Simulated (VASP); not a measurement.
# MoS2: band edges, masses and strain

Wanted: where the band edges of MoS2 lie, how heavy the carriers are and how strain moves the gap. The start is a cell from a database of measured crystal structures.

Program: VASP 6.6.1. Level of theory: PBEsol; plane waves and PAW (Mo_sv, S), in the first sound run; inputs show where later runs differ. Results are calculated unless marked as measured.

## 1. Set-up

Symmetry: R3m, No. 160, trigonal system. The conventional cell has a = 3.160 Å, b = 3.160 Å, c = 18.450 Å, α = 90.00°, β = 90.00°, γ = 120.00°. Nearest to Mo lie 6 S at 2.39 Å. Nearest to S lie 3 Mo at 2.39 Å. S has 3 Mo at 2.39 Å nearest. Farther neighbours and most contacts between anions are not listed.

Structure file:

```xyz
3
Lattice="1.5800 0.9122 6.1500 -1.5800 0.9122 6.1500 0.0000 -1.8244 6.1500" Properties=species:S:1:pos:R:3 pbc="T T T"
Mo    0.0000    0.0000    0.0000
S     0.0000    0.0000    4.6125
S     0.0000    0.0000    7.6936
```

## 2. Relaxation of the atoms

The cell is kept as given; the atoms are relaxed first, so that no residual force shifts the band edges.

Input file INCAR:

```
SYSTEM = MoS2
PREC = Accurate
ENCUT = 400
EDIFF = 1E-06
NELM = 100
ISMEAR = 0
SIGMA = 0.02
LREAL = .FALSE.
ALGO = Normal
GGA = PS
NBANDS = 19
LASPH = .TRUE.
LORBIT = 11
LWAVE = .FALSE.
LCHARG = .FALSE.
KPAR = 4
IBRION = 2
NSW = 40
ISIF = 2
EDIFFG = -0.005
```

Input file POSCAR:

```
MoS2
1.0
    1.5799999400      0.9122133910      6.1500000000
   -1.5799999400      0.9122133910      6.1500000000
    0.0000000000     -1.8244267820      6.1500000000
Mo S
1 2
Direct
    0.0000000000      0.0000000000      0.0000000000
    0.2500000000      0.2500000000      0.2500000000
    0.4170000000      0.4170000000      0.4170000000
```

Input file KPOINTS:

```
Automatic mesh
0
Gamma
10 10 10
0 0 0
```

Potentials, in the order of the species: Mo_sv and S (PBE family, release 64).

The run is started by

```console
$ mpirun -np 4 vasp_std
```

The program printed:

```text
[banner, memory and clock lines left out]
running    4 mpi-ranks, on    1 nodes
 distrk:  each k-point on    1 cores,    4 groups
 distr:  one band on    1 cores,    1 groups

 POSCAR found type information on POSCAR MoS
 POSCAR found :  2 types and       3 ions
|                                                                             |
|               ----> ADVICE to this user running VASP <----                  |
|                                                                             |
|     You enforced a specific xc type in the INCAR file but a different       |
|     [... a line on the potential file left out ...]
|     I HOPE YOU KNOW WHAT YOU ARE DOING!                                     |
|                                                                             |

 LDA part: xc-table for (Slater+PW92), standard interpolation
 POSCAR, INCAR and KPOINTS ok, starting setup
 FFT: planning ... GRIDC
 FFT: planning ... GRID_SOFT
 FFT: planning ... GRID
 WAVECAR not read
 entering main loop
       N       E                     dE             d eps       ncg     rms          rms(c)
DAV:   1     0.150716308112E+03    0.15072E+03   -0.11870E+04  4536   0.107E+03
DAV:   2    -0.191464265464E+02   -0.16986E+03   -0.16563E+03  5561   0.293E+02
DAV:   3    -0.248335237208E+02   -0.56871E+01   -0.56452E+01  5362   0.509E+01
DAV:   4    -0.248942493255E+02   -0.60726E-01   -0.60697E-01  5560   0.558E+00
DAV:   5    -0.248950607499E+02   -0.81142E-03   -0.81137E-03  5398   0.608E-01    0.260E+01
DAV:   6    -0.237932810653E+02    0.11018E+01   -0.99868E+00  4715   0.201E+01    0.894E+00
DAV:   7    -0.235515246795E+02    0.24176E+00   -0.36143E+00  4540   0.113E+01    0.600E+00
DAV:   8    -0.234432905855E+02    0.10823E+00   -0.53089E-01  4958   0.466E+00    0.177E+00
DAV:   9    -0.234435942972E+02   -0.30371E-03   -0.23614E-02  5477   0.940E-01    0.631E-01
DAV:  10    -0.234423202978E+02    0.12740E-02   -0.99272E-03  5000   0.696E-01    0.136E-01
DAV:  11    -0.234423018934E+02    0.18404E-04   -0.55958E-04  5011   0.172E-01    0.445E-02
DAV:  12    -0.234422860492E+02    0.15844E-04   -0.66414E-05  5056   0.522E-02    0.190E-02
DAV:  13    -0.234422957924E+02   -0.97432E-05   -0.16644E-05  4885   0.232E-02    0.725E-03
DAV:  14    -0.234422958697E+02   -0.77300E-07   -0.92058E-07  3254   0.611E-03
   1 F= -.23442296E+02 E0= -.23442296E+02  d E =-.234423E+02
 curvature:   0.00 expect dE= 0.000E+00 dE for cont linesearch  0.000E+00
 trial: gam= 0.00000 g(F)=  0.515E-02 g(S)=  0.000E+00 ort = 0.000E+00 (trialstep = 0.100E+01)
 search vector abs. value=  0.515E-02
 bond charge predicted
       N       E                     dE             d eps       ncg     rms          rms(c)
DAV:   1    -0.234433753465E+02   -0.10796E-02   -0.33183E-01  4420   0.447E+00    0.460E-01
DAV:   2    -0.234446493829E+02   -0.12740E-02   -0.15637E-02  5221   0.860E-01    0.244E-01
DAV:   3    -0.234446191911E+02    0.30192E-04   -0.27264E-04  5341   0.121E-01    0.126E-01
DAV:   4    -0.234446158096E+02    0.33815E-05   -0.15658E-04  5060   0.789E-02    0.375E-02
DAV:   5    -0.234446083623E+02    0.74473E-05   -0.48503E-05  4926   0.416E-02    0.172E-02
DAV:   6    -0.234446076040E+02    0.75834E-06   -0.20716E-06  4077   0.107E-02
   2 F= -.23444608E+02 E0= -.23444608E+02  d E =-.231173E-02
[...]
3 F= -.23444629E+02 E0= -.23444629E+02  d E =-.233282E-02
[...]
4 F= -.23444661E+02 E0= -.23444661E+02  d E =-.319388E-04
 trial-energy change:   -0.000032  1 .order   -0.000034   -0.000662    0.000594
 step:   0.5176(harm=  0.5176)  dis= 0.00239  next Energy=   -23.444803 (dE=-0.174E-03)
 bond charge predicted
       N       E                     dE             d eps       ncg     rms          rms(c)
DAV:   1    -0.234447201009E+02   -0.59170E-04   -0.23170E-02  4420   0.149E+00    0.651E-02
DAV:   2    -0.234448045864E+02   -0.84485E-04   -0.93002E-04  4961   0.244E-01    0.309E-02
DAV:   3    -0.234448023493E+02    0.22371E-05   -0.14417E-05  5553   0.287E-02    0.182E-02
DAV:   4    -0.234448020089E+02    0.34038E-06   -0.46160E-06  5116   0.159E-02
   5 F= -.23444802E+02 E0= -.23444802E+02  d E =-.173319E-03
 curvature:  -0.29 expect dE=-0.980E-08 dE for cont linesearch -0.946E-08
 trial: gam=-0.00692 g(F)=  0.335E-07 g(S)=  0.000E+00 ort = 0.496E-05 (trialstep = 0.890E+00)
 search vector abs. value=  0.138E-08
 reached required accuracy - stopping structural energy minimisation
```

Run time: 71 s. Hardware: 4 MPI ranks of Intel Xeon 6975P-C (Granite Rapids), shared host; peak memory 1.2 GiB.

Lines that name or quote the potential files are left out of all logs, and their timing lines are given in words.

OUTCAR, selected parts (step 2):

```text
ion  position               nearest neighbor table
   1  0.000  0.000  0.000-   2 2.39   2 2.39   2 2.39   3 2.39   3 2.39   3 2.39
   2  0.250  0.250  0.250-   1 2.39   1 2.39   1 2.39
   3  0.417  0.417  0.417-   1 2.39   1 2.39   1 2.39

  LATTYP: Found a trigonal (rhomboedric) cell.
 ALAT       =     6.4149070984
 COS(alpha) =     0.8786713419

 Subroutine GETGRP returns: Found  6 space group operations
 (whereof  6 operations were pure point group operations)

The static configuration has the point symmetry C_3v.

 Found    116 irreducible k-points:

   k-points           NKPTS =    116   k-points in BZ     NKDIM =    116   number of bands    NBANDS=     19

   dimension x,y,z NGX =    42 NGY =   42 NGZ =   42
   dimension x,y,z NGXF=    84 NGYF=   84 NGZF=   84

   ENCUT  =  400.0 eV  29.40 Ry    5.42 a.u.  10.46 10.46 10.46*2*pi/ulx,y,z

   NELECT =      26.0000    total number of electrons

 k-points in reciprocal lattice and weights: Automatic mesh
   0.00000000  0.00000000  0.00000000       0.001
   0.10000000  0.00000000  0.00000000       0.006
   0.20000000  0.00000000  0.00000000       0.006
   0.30000000  0.00000000  0.00000000       0.006
   0.40000000 -0.00000000  0.00000000       0.006
   0.50000000 -0.00000000  0.00000000       0.003
   0.10000000  0.10000000  0.00000000       0.006
   0.20000000  0.10000000  0.00000000       0.012
   0.30000000  0.10000000 -0.00000000       0.012
[...]
-0.40000000  0.50000000  0.40000000       0.006
   0.50000000  0.50000000  0.50000000       0.001

 average (electrostatic) potential at core
       1 -74.4427       2 -84.4378       3 -84.4418

 E-fermi :   7.8145

 k-point     1 :       0.0000    0.0000    0.0000
  band No.  band energies     occupation
    ...
      9       4.1639      2.00000
     10       5.2891      2.00000
     11       5.2891      2.00000
     12       6.3149      2.00000
     13       6.3410      2.00000
     14       9.6015      0.00000
     15       9.6015      0.00000
     16      10.0128      0.00000
     17      10.0128      0.00000
     18      13.0011      0.00000
    ...

 k-point     2 :       0.1000    0.0000    0.0000
  band No.  band energies     occupation
    ...
      9       4.3261      2.00000
     10       4.7559      2.00000
     11       5.0486      2.00000
     12       6.2761      2.00000
     13       6.5553      2.00000
     14       9.4914      0.00000
     15       9.5486      0.00000
     16       9.8145      0.00000
     17       9.8919      0.00000
     18      13.7010      0.00000
    ...

 k-point     3 :       0.2000    0.0000    0.0000
  band No.  band energies     occupation
    ...
      9       3.8551      2.00000
     10       4.5300      2.00000
     11       4.7665      2.00000
     12       6.1081      2.00000
     13       6.2838      2.00000
     14       8.8446      0.00000
     15       9.5036      0.00000
     16       9.8421      0.00000
     17      10.3688      0.00000
     18      14.8052      0.00000
    ...

  Total       -0.5311765     -0.5311765      0.0212055      0.0000000      0.0000000      0.0000000
  in kB      -16.0018264    -16.0018264      0.6388223      0.0000000      0.0000000      0.0000000
  external PRESSURE =     -10.4549435 kB  Pullay stress =       0.0000000 kB

  energy-cutoff  :      400.00
  volume of cell :       53.18
      direct lattice vectors                 reciprocal lattice vectors
     1.579999940  0.912213391  6.150000000     0.316455708  0.182705788  0.054200542
    -1.579999940  0.912213391  6.150000000    -0.316455708  0.182705788  0.054200542
     0.000000000 -1.824426782  6.150000000     0.000000000 -0.365411577  0.054200542

 POSITION                                       TOTAL-FORCE (eV/Angst)
 -----------------------------------------------------------------------------------
      0.00000      0.00000      0.00179         0.000000     -0.000000     -0.000601
      0.00000      0.00000      4.60060         0.000000      0.000000      0.000024
      0.00000      0.00000      7.70377         0.000000      0.000000      0.000577
 -----------------------------------------------------------------------------------
    total drift:                               -0.000000      0.000000     -0.001533

  FREE ENERGIE OF THE ION-ELECTRON SYSTEM (eV)
  ---------------------------------------------------
  free  energy   TOTEN  =       -23.4448020089 eV

  energy  without entropy=      -23.4448020089  energy(sigma->0) =      -23.44480201

 reached required accuracy - stopping structural energy minimisation

 total charge
# of ion       s       p       d       tot
------------------------------------------
    1        2.298   6.228   3.982  12.508
    2        1.358   2.322   0.000   3.681
    3        1.359   2.322   0.000   3.681
--------------------------------------------------
tot          5.015  10.872   3.982  19.869

[... 3 further parts left out ...]
```

CONTCAR:

```
MoS2
   1.00000000000000
     1.5799999400000000    0.9122133910000000    6.1500000000000004
    -1.5799999400000000    0.9122133910000000    6.1500000000000004
     0.0000000000000000   -1.8244267820000000    6.1500000000000004
  Mo              S
     1     2
Direct
     0.0000969778309310    0.0000969778309310    0.0000969778309310
     0.2493547625067010    0.2493547625067010    0.2493547625067010
     0.4175482596623697    0.4175482596623697    0.4175482596623697
```

The gap is read on the k-mesh alone, so it is an upper bound where the band edges lie off the mesh. The PAW data sets were made with PBE, which is usual practice but a small mismatch for other functionals. The run keeps the 6 symmetry operations of its start, so it cannot find a distortion of lower symmetry.

Step by step:

```tsv
step	energy less that of the first step (eV)	largest force (eV/Å)
1	0.0000	0.2616
2	-0.0023	0.1079
3	-0.0023	0.0912
4	-0.0024	0.0826
5	-0.0025	0.0006
```

The atoms that moved most (Å):

```tsv
atom	dx	dy	dz	length
S2	0.000	0.000	-0.012	0.012
S3	0.000	0.000	0.010	0.010
```

The relaxed structure:

```xyz
3
Lattice="1.5800 0.9122 6.1500 -1.5800 0.9122 6.1500 0.0000 -1.8244 6.1500" Properties=species:S:1:pos:R:3 pbc="T T T"
Mo    0.0000    0.0000    0.0018
S     0.0000    0.0000    4.6006
S     0.0000    0.0000    7.7038
```

This step gave:

```
SCF cycles                     : 32
electrons                      : 26
bands                          : 19
irreducible k-points           : 116
symmetry operations            : 6
free energy (TOTEN)            : -23.44 eV
Fermi energy                   : 7.814 eV
pressure                       : -1.045 GPa
metallic                       : no
valence top at k               : 0.5, 0.5, 0.5
conduction bottom at k         : -0.2, 0.2, 0
least direct gap at k          : -0.3, 0.3, 0
gap on the k-mesh              : 0.9163 eV
least direct gap on the k-mesh : 1.970 eV
```

The relaxation ends 0.8 meV an atom lower, with a largest force of 6.0e-4 eV/Å.

(Part 1 of 10 ends here.)

[Lines on the potential files, build, host, timing and source positions are cut from VASP's logs without a mark.]

[Logs are printed without paths, hosts, clocks, repeated set-up lines and the standing remarks that a program may print on its own settings, such as how far it seeks lower states.]

[Hosts, paths, dates, database ids (printed as entryN), source tags and the programs' standing remarks are cut or masked in the printed files.]

[In band tables of VASP the shares of atoms and orbitals are scaled to a sum of 1 inside the atoms' spheres.]
